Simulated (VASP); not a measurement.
# Bi2Pd (I4/mmm) in VASP: electric field gradients with PBEsol

Aim: the electric field gradients of Bi2Pd with PBEsol.

Program: VASP 6.6.1. These are calculated values, not measurements. Logs are shortened: lines on timing, memory, paths and dates and some standing lists are left out, and cuts for length are marked.

## 1. The cell of the first run

The structure is tetragonal, space group I4/mmm (No. 139). The conventional cell has a = 3.384 Å, b = 3.384 Å, c = 13.069 Å, α = 90.00°, β = 90.00°, γ = 90.00°. Bi (site symmetry 4mm) has 4 Pd at 2.99 Å and 9 Bi at 3.38 to 3.80 Å within 3.9 Å. Pd (site symmetry 4/mmm) has 8 Bi at 2.99 Å and 4 Pd at 3.38 Å within 3.9 Å.

## 2. Electric field gradients, PBEsol (24.95 Å³/atom)

The input, INCAR:

```
  PREC = Accurate
  ENCUT = 520
  EDIFF = 1E-8
  ISMEAR = -1
  SIGMA = 0.08
  LREAL = False
  LASPH = True
  NELM = 80
  ALGO = Normal
  ISIF = 2
  LWAVE = False
  LCHARG = False
  GGA = PS
  LEFG = True
  NBANDS = 27
```

The input, KPOINTS:

```
regular mesh
0
Gamma
  15 15 15
```

The input, POSCAR:

```
Bi2Pd
1.0
   -1.6921327748      1.6921327748      6.5344913191
    1.6921327748     -1.6921327748      6.5344913191
    1.6921327748      1.6921327748     -6.5344913191
Bi Pd
2 1
Direct
    0.3630000000      0.3630000000      0.0000000000
    0.6370000000      0.6370000000      0.0000000000
    0.0000000000      0.0000000000      0.0000000000
```

Potentials or basis: VASP PAW PBE potentials, release 64 (Bi_d, Pd).

Run with:

```
$ cat potpaw_PBE.64/Bi_d/POTCAR potpaw_PBE.64/Pd/POTCAR > POTCAR
$ mpirun -np 1 vasp_std > vasp.out
```

OUTCAR:

```text
PREC = Accurate
   ENCUT = 520
   EDIFF = 1E-8
   ISMEAR = -1
   LREAL = False
   LASPH = True
   NELM = 80
   ISIF = 2
   GGA = PS

 ion  position               nearest neighbor table
   1  0.363  0.363  0.000-   3 2.99   3 2.99   3 2.99   3 2.99   2 3.58   2 3.80   2 3.80   2 3.80
                             2 3.80
   2  0.637  0.637  0.000-   3 2.99   3 2.99   3 2.99   3 2.99   1 3.58   1 3.80   1 3.80   1 3.80
                             1 3.80
   3  0.000  0.000  0.000-   2 2.99   1 2.99   2 2.99   1 2.99   2 2.99   1 2.99   1 2.99   2 2.99

  LATTYP: Found a body centered tetragonal cell.
 ALAT       =     3.3842655496
 C/A-ratio  =     3.8616894705

  Lattice vectors:

 A1 = (  -1.6921327748,   1.6921327748,   6.5344913191)
 A2 = (   1.6921327748,  -1.6921327748,   6.5344913191)
 A3 = (   1.6921327748,   1.6921327748,  -6.5344913191)

Analysis of symmetry for initial positions (statically):
=====================================================================
 Subroutine PRICEL returns:
 Original cell was already a primitive cell.

 Routine SETGRP: Setting up the symmetry group for a
 body centered tetragonal supercell.

 Subroutine GETGRP returns: Found 16 space group operations
 (whereof 16 operations were pure point group operations)
 out of a pool of 16 trial point group operations.

The static configuration has the point symmetry D_4h.

Analysis of symmetry for dynamics (positions and initial velocities):
=====================================================================
 Subroutine PRICEL returns:
 Original cell was already a primitive cell.

 Routine SETGRP: Setting up the symmetry group for a
 body centered tetragonal supercell.

 Subroutine GETGRP returns: Found 16 space group operations
 (whereof 16 operations were pure point group operations)
 out of a pool of 16 trial point group operations.

The dynamic configuration has the point symmetry D_4h.

 Subroutine INISYM returns: Found 16 space group operations
 (whereof 16 operations are pure point group operations),
 and found     1 'primitive' translations

----------------------------------------------------------------------------------------

                                     Primitive cell

  volume of cell :      74.8412

  direct lattice vectors                    reciprocal lattice vectors
    -1.692132775  1.692132775  6.534491319     0.000000000  0.295485087  0.076517050
     1.692132775 -1.692132775  6.534491319     0.295485087  0.000000000  0.076517050
     1.692132775  1.692132775 -6.534491319     0.295485087  0.295485087  0.000000000

  length of vectors
     6.958893838  6.958893838  6.958893838     0.305231544  0.305231544  0.417879017

  position of ions in fractional coordinates (direct lattice)
     0.363000000  0.363000000  0.000000000
     0.637000000  0.637000000  0.000000000
     0.000000000  0.000000000  0.000000000

  ion indices of the primitive-cell ions
   primitive index   ion index
                 1           1
                 2           2
                 3           3

----------------------------------------------------------------------------------------

 KPOINTS: regular mesh

Automatic generation of k-mesh.
 Grid dimensions read from file:
 generate k-points for:   15   15   15

 Generating k-lattice:

  Cartesian coordinates                     Fractional coordinates (reciprocal lattice)
     0.000000000  0.019699006  0.005101137     0.066666667  0.000000000  0.000000000
     0.019699006  0.000000000  0.005101137     0.000000000  0.066666667  0.000000000
     0.019699006  0.019699006  0.000000000     0.000000000  0.000000000  0.066666667

  Length of vectors
     0.020348770  0.020348770  0.027858601

  Shift w.r.t. Gamma in fractional coordinates (k-lattice)
     0.000000000  0.000000000  0.000000000

 Subroutine IBZKPT returns following result:
 ===========================================

 Found    288 irreducible k-points:

 Following reciprocal coordinates:
            Coordinates               Weight
  0.000000  0.000000  0.000000      1.000000
  0.066667 -0.000000  0.000000      8.000000
  0.133333 -0.000000  0.000000      8.000000
  0.200000 -0.000000  0.000000      8.000000
  0.266667 -0.000000  0.000000      8.000000
  0.333333 -0.000000  0.000000      8.000000
[... 16 lines left out ...]
  0.133333  0.133333  0.000000      8.000000
  0.200000  0.133333  0.000000     16.000000
 [... further k-points ...]
   k-points           NKPTS =    288   k-points in BZ     NKDIM =    288   number of bands    NBANDS=     27
   number of dos      NEDOS =    301   number of ions     NIONS =      3
   total plane-waves  NPLWV = 157464
   dimension x,y,z NGX =    54 NGY =   54 NGZ =   54
   dimension x,y,z NGXF=   108 NGYF=  108 NGZF=  108
   ions per type =               2   1
   NGX,Y,Z   is equivalent  to a cutoff of  12.90, 12.90, 12.90 a.u.
   NGXF,Y,Z  is equivalent  to a cutoff of  25.80, 25.80, 25.80 a.u.
 SYSTEM =  unknown system
   PREC   = accura    normal or accurate (medium, high low for compatibility)
   ISTART =      0    job   : 0-new  1-cont  2-samecut
   ICHARG =      2    charge: 1-file 2-atom 10-const
   ISPIN  =      1    spin polarized calculation?
   LNONCOLLINEAR =      F non collinear calculations
   LSORBIT =      F    spin-orbit coupling
   LASPH  =      T    aspherical Exc in radial PAW
   ENCUT  =  520.0 eV  38.22 Ry    6.18 a.u.  12.94 12.94 12.94*2*pi/ulx,y,z
   NELM   =     80;   NELMIN=  2; NELMDL= -5     # of ELM steps
   EDIFF  = 0.1E-07   stopping-criterion for ELM
   LREAL  =      F    real-space projection
   EDIFFG = 0.1E-06   stopping-criterion for IOM
   NSW    =      0    number of steps for IOM
   IBRION =     -1    ionic relax: 0-MD 1-quasi-New 2-CG
   NFREE  =      0    steps in history (QN), initial steepest desc. (CG)
   ISIF   =      2    stress and relaxation
   ISYM   =      2    0-nonsym 1-usesym 2-fastsym
   POTIM  = 0.5000    time-step for ionic-motion
   TEBEG  =    0.0;   TEEND  =   0.0 temperature during run
   PSTRESS=    0.0 pullay stress
   NELECT =      40.0000    total number of electrons
   NUPDOWN=      -1.0000    fix difference up-down
   EMIN   =  10.00;   EMAX   =-10.00  energy-range for DOS
   EFERMI =   0.00;   METHOD = LEGACY
   ISMEAR =    -1;   SIGMA  =   0.08  broadening in eV -4-tet -1-fermi 0-gaus
   EFERMI_NEDOS =   21; number of points for ismear=-14 and -15
   IALGO  =     38    algorithm
   IMIX   =      4    mixing-type and parameters
     AMIX     =   0.40;   BMIX     =  1.00
     AMIX_MAG =   1.60;   BMIX_MAG =  1.00
  volume/ion in A,a.u.               =      24.95       168.35
  Fermi-wavevector in a.u.,A,eV,Ry     =   1.328560  2.510615 24.015270  1.765073
  Thomas-Fermi vector in A             =   2.457789
   LORBIT       =      0    0 simple, 1 ext, 2 COOP (PROOUT), +10 PAW based schemes
   GGA     = PS    functional components
   LHFCALC =     F    Hartree Fock is set to
   AEXX    =    0.0000 exact exchange contribution
   IVDW    =     0    specifies the selected vdW correction
   LEPSILON=     F    determine dielectric tensor
   LRPA    =     F    only Hartree local field effects (RPA)
 non-spin polarized calculation
  energy-cutoff  :      520.00
  volume of cell :       74.84
 maximum number of plane-waves:      2033
 NGX is ok and might be reduce to    54
   NGX = 25   NGY = 25   NGZ = 25

 number of electron      40.0000002 magnetization

 Free energy of the ion-electron system (eV)
  ---------------------------------------------------
  ext. energy  EPLUGINS =         0.00000000
  ---------------------------------------------------
  free energy    TOTEN  =       -15.26297530 eV

  energy without entropy =      -15.23612786  energy(sigma->0) =      -15.24955158

 E-fermi :   8.6976     XC(G=0): -11.1319

 val. band max:        8.6965179992   @ k =   0.2667   0.2000   0.1333
 cond. band min:       8.7100702896   @ k =  -0.4667   0.3333   0.0000
 fundamental gap:      0.0135522904
 Fermi energy:         8.6975808176

 k-point     1 :       0.0000    0.0000    0.0000
  band No.  band energies     occupation
      1     -14.4620      2.00000
      2     -14.4533      2.00000
      3     -14.3845      2.00000
      4     -14.3332      2.00000
      5     -14.2786      2.00000
      6     -14.2786      2.00000
[... 19 lines left out ...]
     26      15.5243      0.00000
     27      17.2750      0.00000
[... 661 lines left out ...]
 k-point    24 :       0.2000    0.1333    0.0000
  band No.  band energies     occupation
      1     -14.3913      2.00000
      2     -14.3833      2.00000
      3     -14.3516      2.00000
      4     -14.3106      2.00000
      5     -14.2983      2.00000
      6     -14.2873      2.00000
[... 19 lines left out ...]
     26      17.4303      0.00000
     27      17.6143      0.00000

 [... further k-points ...]
[... 5 lines left out ...]
  --------------------------------------------------------------------------------------
  -------------------------------------------------------------------------------------
  Total       -1.2885731     -1.2885731     -1.4364692      0.0000000      0.0000000     -0.0000000
  in kB      -27.5853819    -27.5853819    -30.7514965      0.0000000      0.0000000     -0.0000000
  external PRESSURE =     -28.6407535 kB  Pullay stress =       0.0000000 kB

 VOLUME and BASIS-vectors are now :
 -----------------------------------------------------------------------------
  energy-cutoff  :      520.00
  volume of cell :       74.84
      direct lattice vectors                 reciprocal lattice vectors
    -1.692132775  1.692132775  6.534491319     0.000000000  0.295485087  0.076517050
     1.692132775 -1.692132775  6.534491319     0.295485087  0.000000000  0.076517050
     1.692132775  1.692132775 -6.534491319     0.295485087  0.295485087  0.000000000

 POSITION                                       TOTAL-FORCE (eV/Angst)
 -----------------------------------------------------------------------------------
      0.00000      0.00000      4.74404         0.000000      0.000000      0.225159
      0.00000      0.00000      8.32494        -0.000000     -0.000000     -0.225159
      0.00000      0.00000      0.00000        -0.000000     -0.000000     -0.000000
 -----------------------------------------------------------------------------------
    total drift:                                0.000000      0.000000     -0.000000

  FREE ENERGIE OF THE ION-ELECTRON SYSTEM (eV)
  ---------------------------------------------------
  free  energy   TOTEN  =       -15.2629753037 eV

  energy  without entropy=      -15.2361278554  energy(sigma->0) =      -15.24955158

 Electric field gradients (V/A^2)
---------------------------------------------------------------------
 ion       V_xx      V_yy      V_zz      V_xy      V_xz      V_yz
---------------------------------------------------------------------
   1     -13.811   -13.811    27.621    -0.001    -0.001    -0.001
   2     -13.811   -13.811    27.621    -0.001    -0.001    -0.001
   3       6.890     6.890   -13.780     0.001     0.000     0.000
---------------------------------------------------------------------

 Electric field gradients after diagonalization (V/A^2)
 (convention: |V_zz| > |V_xx| > |V_yy|)
----------------------------------------------------------------------
 ion       V_xx      V_yy      V_zz     asymmetry (V_yy - V_xx)/ V_zz
----------------------------------------------------------------------
   1     -13.812   -13.810    27.621       0.000
   2     -13.812   -13.810    27.621       0.000
   3       6.891     6.889   -13.780       0.000
----------------------------------------------------------------------

           NMR quadrupolar parameters

 Cq : quadrupolar parameter    Cq=e*Q*V_zz/h
 eta: asymmetry parameters     (V_yy - V_xx)/ V_zz
 Q  : nuclear electric quadrupole moment in mb (millibarn)
----------------------------------------------------------------------
 ion       Cq(MHz)       eta       Q (mb)
----------------------------------------------------------------------
   1       0.067       0.000       1.000
   2       0.067       0.000       1.000
   3      -0.033       0.000       1.000
----------------------------------------------------------------------
```

Wall time 17 min (1 thread of Intel Xeon 6975P-C (Granite Rapids), shared host); peak memory 0.77 GiB.

Results:

* Free energy: -15.2630 eV
* Pressure: -2.9 GPa
* Largest force: 0.225 eV/Å
* Band gap on the k mesh: zero (bands 20 and 21 overlap by 3.12 eV)
* Largest electric field gradient by atom: Bi +27.6; Pd -13.8 V/Å²

Forces in eV/Å, atoms in the order of the input:
```
Bi   0.000  0.000  0.225
Bi   0.000  0.000 -0.225
Pd   0.000  0.000  0.000
```

Electric field gradients, principal values (V/Å²):
```
atom    least   middle  greatest (by size)
1 Bi  -13.810  -13.812              27.621
2 Bi  -13.810  -13.812              27.621
3 Pd    6.889    6.891             -13.780
```

Caveat: without QUAD_EFG the Cq values of the log hold for a quadrupole moment of 1 mb, not for the nuclei; the PAW data sets were made with another functional, which shifts forces and pressure a little; spin-orbit coupling is left out, which moves the levels of the heavy elements.
